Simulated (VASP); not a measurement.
# TlNi2S2 (I4/mmm) in VASP: single point with PBEsol+D3(BJ)

Aim: the single point of TlNi2S2 with PBEsol+D3(BJ).

Program: VASP 6.6.1. These are calculated values, not measurements. Logs are shortened: lines on timing, memory, paths and dates and some standing lists are left out, and cuts for length are marked.

## (1) The cell of the first run

It takes space group I4/mmm (No. 139, tetragonal). The conventional cell has a = 3.680 Å, b = 3.680 Å, c = 12.181 Å, α = 90.00°, β = 90.00°, γ = 90.00°. Within 4.3 Å of Tl (site symmetry 4/mmm) lie 10 S at 3.18 to 4.26 Å and 8 Ni at 3.56 Å and 4 Tl at 3.68 Å. Within 2.9 Å of Ni (site symmetry -4m2) lie 4 S at 2.21 Å and 4 Ni at 2.60 Å. S (site symmetry 4mm) has 4 Ni at 2.21 Å within 2.9 Å.

## (2) Single point, PBEsol+D3(BJ)

Contents of INCAR:

```
ALGO = Normal
EDIFF = 1E-6
ENCUT = 520
GGA = PS
ISIF = 2
ISMEAR = 0
IVDW = 12
LASPH = T
LCHARG = F
LREAL = F
LWAVE = F
NBANDS = 30
NELM = 100
PREC = Accurate
SIGMA = 0.1
```

Contents of KPOINTS:

```
k-points
0
Gamma
  14 14 14
```

Contents of POSCAR:

```
TlNi2S2
1.0
   -1.8399121018      1.8399121018      6.0904695661
    1.8399121018     -1.8399121018      6.0904695661
    1.8399121018      1.8399121018     -6.0904695661
Tl Ni S
1 2 2
Direct
    0.0000000000      0.0000000000      0.0000000000
    0.7500000000      0.2500000000      0.5000000000
    0.2500000000      0.7500000000      0.5000000000
    0.3500371278      0.3500371278      0.0000000000
    0.6499628722      0.6499628722      0.0000000000
```

Potentials or basis: VASP PAW PBE potentials, release 64 (Tl_d, Ni, S).

Launch:

```sh
cat potpaw_PBE.64/Tl_d/POTCAR potpaw_PBE.64/Ni/POTCAR potpaw_PBE.64/S/POTCAR > POTCAR
mpirun -np 1 vasp_std > vasp.out
```

OUTCAR:

```text
EDIFF = 1E-6
   ENCUT = 520
   GGA = PS
   ISIF = 2
   ISMEAR = 0
   IVDW = 12
   LASPH = T
   LREAL = F
   NELM = 100
   PREC = Accurate
 IVDW          = 12

 ion  position               nearest neighbor table
   1  0.000  0.000  0.000-   5 3.18   5 3.18   5 3.18   4 3.18   5 3.18   4 3.18   4 3.18   4 3.18
                             2 3.56   3 3.56   2 3.56   3 3.56   2 3.56   2 3.56   3 3.56   3 3.56
   2  0.750  0.250  0.500-   4 2.21   5 2.21   4 2.21   5 2.21   3 2.60   3 2.60   3 2.60   3 2.60
                             1 3.56   1 3.56   1 3.56   1 3.56
   3  0.250  0.750  0.500-   4 2.21   5 2.21   4 2.21   5 2.21   2 2.60   2 2.60   2 2.60   2 2.60
                             1 3.56   1 3.56   1 3.56   1 3.56
   4  0.350  0.350  0.000-   2 2.21   3 2.21   3 2.21   2 2.21   1 3.18   1 3.18   1 3.18   1 3.18

   5  0.650  0.650  0.000-   3 2.21   2 2.21   2 2.21   3 2.21   1 3.18   1 3.18   1 3.18   1 3.18

  LATTYP: Found a body centered tetragonal cell.
 ALAT       =     3.6798242036
 C/A-ratio  =     3.3101959382

  Lattice vectors:

 A1 = (  -1.8399121018,   1.8399121018,   6.0904695661)
 A2 = (   1.8399121018,  -1.8399121018,   6.0904695661)
 A3 = (   1.8399121018,   1.8399121018,  -6.0904695661)

Analysis of symmetry for initial positions (statically):
=====================================================================
 Subroutine PRICEL returns:
 Original cell was already a primitive cell.

 Routine SETGRP: Setting up the symmetry group for a
 body centered tetragonal supercell.

 Subroutine GETGRP returns: Found 16 space group operations
 (whereof 16 operations were pure point group operations)
 out of a pool of 16 trial point group operations.

The static configuration has the point symmetry D_4h.

Analysis of symmetry for dynamics (positions and initial velocities):
=====================================================================
 Subroutine PRICEL returns:
 Original cell was already a primitive cell.

 Routine SETGRP: Setting up the symmetry group for a
 body centered tetragonal supercell.

 Subroutine GETGRP returns: Found 16 space group operations
 (whereof 16 operations were pure point group operations)
 out of a pool of 16 trial point group operations.

The dynamic configuration has the point symmetry D_4h.

 Subroutine INISYM returns: Found 16 space group operations
 (whereof 16 operations are pure point group operations),
 and found     1 'primitive' translations

----------------------------------------------------------------------------------------

                                     Primitive cell

  volume of cell :      82.4717

  direct lattice vectors                    reciprocal lattice vectors
    -1.839912102  1.839912102  6.090469566     0.000000000  0.271752112  0.082095476
     1.839912102 -1.839912102  6.090469566     0.271752112  0.000000000  0.082095476
     1.839912102  1.839912102 -6.090469566     0.271752112  0.271752112  0.000000000

  length of vectors
     6.623018392  6.623018392  6.623018392     0.283881802  0.283881802  0.384315523

  position of ions in fractional coordinates (direct lattice)
     0.000000000  0.000000000  0.000000000
     0.750000000  0.250000000  0.500000000
     0.250000000  0.750000000  0.500000000
     0.350037128  0.350037128  0.000000000
     0.649962872  0.649962872  0.000000000

  ion indices of the primitive-cell ions
   primitive index   ion index
                 1           1
                 2           2
                 3           3
                 4           4
                 5           5

----------------------------------------------------------------------------------------

 KPOINTS: k-points

Automatic generation of k-mesh.
 Grid dimensions read from file:
 generate k-points for:   14   14   14

 Generating k-lattice:

  Cartesian coordinates                     Fractional coordinates (reciprocal lattice)
     0.000000000  0.019410865  0.005863963     0.071428571  0.000000000 -0.000000000
     0.019410865  0.000000000  0.005863963     0.000000000  0.071428571 -0.000000000
     0.019410865  0.019410865  0.000000000     0.000000000  0.000000000  0.071428571

  Length of vectors
     0.020277272  0.020277272  0.027451109

  Shift w.r.t. Gamma in fractional coordinates (k-lattice)
     0.000000000  0.000000000  0.000000000

 Subroutine IBZKPT returns following result:
 ===========================================

 Found    244 irreducible k-points:

 Following reciprocal coordinates:
            Coordinates               Weight
  0.000000  0.000000  0.000000      1.000000
  0.071429 -0.000000  0.000000      8.000000
  0.142857 -0.000000  0.000000      8.000000
  0.214286  0.000000  0.000000      8.000000
  0.285714 -0.000000  0.000000      8.000000
  0.357143 -0.000000  0.000000      8.000000
[... 16 lines left out ...]
  0.214286  0.142857  0.000000     16.000000
  0.285714  0.142857  0.000000     16.000000
 [... further k-points ...]
   k-points           NKPTS =    244   k-points in BZ     NKDIM =    244   number of bands    NBANDS=     30
   number of dos      NEDOS =    301   number of ions     NIONS =      5
   total plane-waves  NPLWV = 125000
   dimension x,y,z NGX =    50 NGY =   50 NGZ =   50
   dimension x,y,z NGXF=   100 NGYF=  100 NGZF=  100
   ions per type =               1   2   2
   NGX,Y,Z   is equivalent  to a cutoff of  12.55, 12.55, 12.55 a.u.
   NGXF,Y,Z  is equivalent  to a cutoff of  25.10, 25.10, 25.10 a.u.
 SYSTEM =  unknown system
   PREC   = accura    normal or accurate (medium, high low for compatibility)
   ISTART =      0    job   : 0-new  1-cont  2-samecut
   ICHARG =      2    charge: 1-file 2-atom 10-const
   ISPIN  =      1    spin polarized calculation?
   LNONCOLLINEAR =      F non collinear calculations
   LSORBIT =      F    spin-orbit coupling
   LASPH  =      T    aspherical Exc in radial PAW
   ENCUT  =  520.0 eV  38.22 Ry    6.18 a.u.  12.31 12.31 12.31*2*pi/ulx,y,z
   NELM   =    100;   NELMIN=  2; NELMDL= -5     # of ELM steps
   EDIFF  = 0.1E-05   stopping-criterion for ELM
   LREAL  =      F    real-space projection
   EDIFFG = 0.1E-04   stopping-criterion for IOM
   NSW    =      0    number of steps for IOM
   IBRION =     -1    ionic relax: 0-MD 1-quasi-New 2-CG
   NFREE  =      0    steps in history (QN), initial steepest desc. (CG)
   ISIF   =      2    stress and relaxation
   ISYM   =      2    0-nonsym 1-usesym 2-fastsym
   POTIM  = 0.5000    time-step for ionic-motion
   TEBEG  =    0.0;   TEEND  =   0.0 temperature during run
   PSTRESS=    0.0 pullay stress
   NELECT =      45.0000    total number of electrons
   NUPDOWN=      -1.0000    fix difference up-down
   EMIN   =  10.00;   EMAX   =-10.00  energy-range for DOS
   EFERMI =   0.00;   METHOD = LEGACY
   ISMEAR =     0;   SIGMA  =   0.10  broadening in eV -4-tet -1-fermi 0-gaus
   EFERMI_NEDOS =   21; number of points for ismear=-14 and -15
   IALGO  =     38    algorithm
   IMIX   =      4    mixing-type and parameters
     AMIX     =   0.40;   BMIX     =  1.00
     AMIX_MAG =   1.60;   BMIX_MAG =  1.00
  volume/ion in A,a.u.               =      16.49       111.31
  Fermi-wavevector in a.u.,A,eV,Ry     =   1.337757  2.527995 24.348916  1.789595
  Thomas-Fermi vector in A             =   2.466281
   LORBIT       =      0    0 simple, 1 ext, 2 COOP (PROOUT), +10 PAW based schemes
   GGA     = PS    functional components
   LHFCALC =     F    Hartree Fock is set to
   AEXX    =    0.0000 exact exchange contribution
   IVDW    =    12    specifies the selected vdW correction
   LEPSILON=     F    determine dielectric tensor
   LRPA    =     F    only Hartree local field effects (RPA)
 non-spin polarized calculation
 Gauss-broadening in eV      SIGMA  =   0.10
  energy-cutoff  :      520.00
  volume of cell :       82.47
 maximum number of plane-waves:      2243
 NGX is ok and might be reduce to    50
   NGX = 25   NGY = 25   NGZ = 25

 number of electron      45.0000003 magnetization

 Free energy of the ion-electron system (eV)
  ---------------------------------------------------
  ext. energy  EPLUGINS =         0.00000000
  ---------------------------------------------------
  free energy    TOTEN  =       -25.51389876 eV

  energy without entropy =      -25.49373243  energy(sigma->0) =      -25.50381559

 E-fermi :   7.7901     XC(G=0): -11.3350

 val. band max:        7.7883234842   @ k =   0.3571   0.1429   0.0714
 cond. band min:       7.7938695589   @ k =  -0.2857   0.2857   0.0000
 fundamental gap:      0.0055460747
 Fermi energy:         7.7900788857

 k-point     1 :       0.0000    0.0000    0.0000
  band No.  band energies     occupation
      1      -7.5479      2.00000
      2      -6.1039      2.00000
      3      -3.6277      2.00000
      4      -3.5219      2.00000
      5      -3.3673      2.00000
      6      -3.3673      2.00000
[... 22 lines left out ...]
     29      13.6422      0.00000
     30      13.6422      0.00000

 k-point     2 :       0.0714   -0.0000    0.0000
  band No.  band energies     occupation
      1      -7.5126      2.00000
      2      -6.1058      2.00000
      3      -3.6183      2.00000
      4      -3.5141      2.00000
      5      -3.3657      2.00000
      6      -3.3656      2.00000
[... 22 lines left out ...]
     29      13.5857      0.00000
     30      14.1641      0.00000

 k-point     3 :       0.1429   -0.0000    0.0000
  band No.  band energies     occupation
      1      -7.4097      2.00000
      2      -6.1123      2.00000
      3      -3.5962      2.00000
      4      -3.4889      2.00000
      5      -3.3614      2.00000
      6      -3.3609      2.00000
[... 22 lines left out ...]
     29      13.5136      0.00000
     30      14.3196      0.00000

 k-point     4 :       0.2143    0.0000    0.0000
  band No.  band energies     occupation
      1      -7.2484      2.00000
      2      -6.1263      2.00000
      3      -3.5738      2.00000
      4      -3.4462      2.00000
      5      -3.3551      2.00000
      6      -3.3540      2.00000
[... 22 lines left out ...]
     29      13.8971      0.00000
     30      14.1261      0.00000

 k-point     5 :       0.2857   -0.0000    0.0000
  band No.  band energies     occupation
      1      -7.0450      2.00000
      2      -6.1537      2.00000
      3      -3.5566      2.00000
      4      -3.3974      2.00000
      5      -3.3585      2.00000
      6      -3.3481      2.00000
[... 22 lines left out ...]
     29      14.1146      0.00000
     30      14.3568      0.00000
[... 526 lines left out ...]
     29      13.8572      0.00000
     30      14.3142      0.00000

 k-point    22 :       0.1429    0.1429    0.0000
  band No.  band energies     occupation
      1      -7.2650      2.00000
      2      -6.1257      2.00000
      3      -3.5511      2.00000
      4      -3.4710      2.00000
      5      -3.3981      2.00000
      6      -3.3334      2.00000
[... 22 lines left out ...]
     29      13.7073      0.00000
     30      14.1959      0.00000

 k-point    23 :       0.2143    0.1429    0.0000
  band No.  band energies     occupation
      1      -7.1080      2.00000
      2      -6.1288      2.00000
      3      -3.5178      2.00000
      4      -3.4419      2.00000
      5      -3.4085      2.00000
      6      -3.3505      2.00000
[... 22 lines left out ...]
     29      13.7967      0.00000
     30      14.5159      0.00000

 k-point    24 :       0.2857    0.1429    0.0000
  band No.  band energies     occupation
      1      -6.9143      2.00000
      2      -6.1396      2.00000
      3      -3.4975      2.00000
      4      -3.4163      2.00000
      5      -3.3993      2.00000
      6      -3.3648      2.00000
[... 22 lines left out ...]
     29      14.1263      0.00000
     30      14.5690      0.00000

 [... further k-points ...]

------------------------ aborting loop because EDIFF is reached ----------------------------------------

 Edisp (eV)   -1.76198

 E8    (eV) :    -1.1527

  FORCE on cell =-STRESS in cart. coord.  units (eV):
  Direction    XX          YY          ZZ          XY          YZ          ZX
  --------------------------------------------------------------------------------------
  -------------------------------------------------------------------------------------
  Total       0.04646     0.04646     0.00715     0.00000    -0.00000     0.00000
  in kB       0.90266     0.90266     0.13882     0.00000    -0.00000     0.00000
  external pressure =        0.65 kB  Pullay stress =        0.00 kB

 VOLUME and BASIS-vectors are now :
 -----------------------------------------------------------------------------
  energy-cutoff  :      520.00
  volume of cell :       82.47
      direct lattice vectors                 reciprocal lattice vectors
    -1.839912102  1.839912102  6.090469566     0.000000000  0.271752112  0.082095476
     1.839912102 -1.839912102  6.090469566     0.271752112  0.000000000  0.082095476
     1.839912102  1.839912102 -6.090469566     0.271752112  0.271752112  0.000000000

 POSITION                                       TOTAL-FORCE (eV/Angst)
 -----------------------------------------------------------------------------------
      0.00000      0.00000      0.00000        -0.000000     -0.000000      0.000000
     -0.00000      1.83991      3.04523        -0.000000     -0.000000      0.000000
      1.83991     -0.00000      3.04523        -0.000000     -0.000000      0.000000
      0.00000      0.00000      4.26378        -0.000000     -0.000000      0.021551
      0.00000      0.00000      7.91716         0.000000      0.000000     -0.021551
 -----------------------------------------------------------------------------------
    total drift:                               -0.000000      0.000000      0.000000

  FREE ENERGIE OF THE ION-ELECTRON SYSTEM (eV)
  ---------------------------------------------------
  free  energy   TOTEN  =       -27.2758746991 eV

  energy  without entropy=      -27.2557083742  energy(sigma->0) =      -27.26579154
```

Run time: 26 min. Hardware: 1 thread of AMD EPYC 7R43 (Zen 3), shared host; peak memory 0.73 GiB.

What came out:

- Free energy: -27.2759 eV
- Pressure: 0.1 GPa
- Largest force: 0.022 eV/Å
- Band gap on the k mesh: zero (an odd number of electrons rules out a gap without spin polarisation)
- Dispersion energy per atom: -0.352 eV

Forces on the atoms (eV/Å):
```
Tl   0.000  0.000  0.000
Ni   0.000  0.000  0.000
Ni   0.000  0.000  0.000
S    0.000  0.000  0.022
S    0.000  0.000 -0.022
```

Caveat: the PAW data sets were made with another functional, which shifts forces and pressure a little; spin-orbit coupling is left out, which moves the levels of the heavy elements; the run has no spin polarisation.
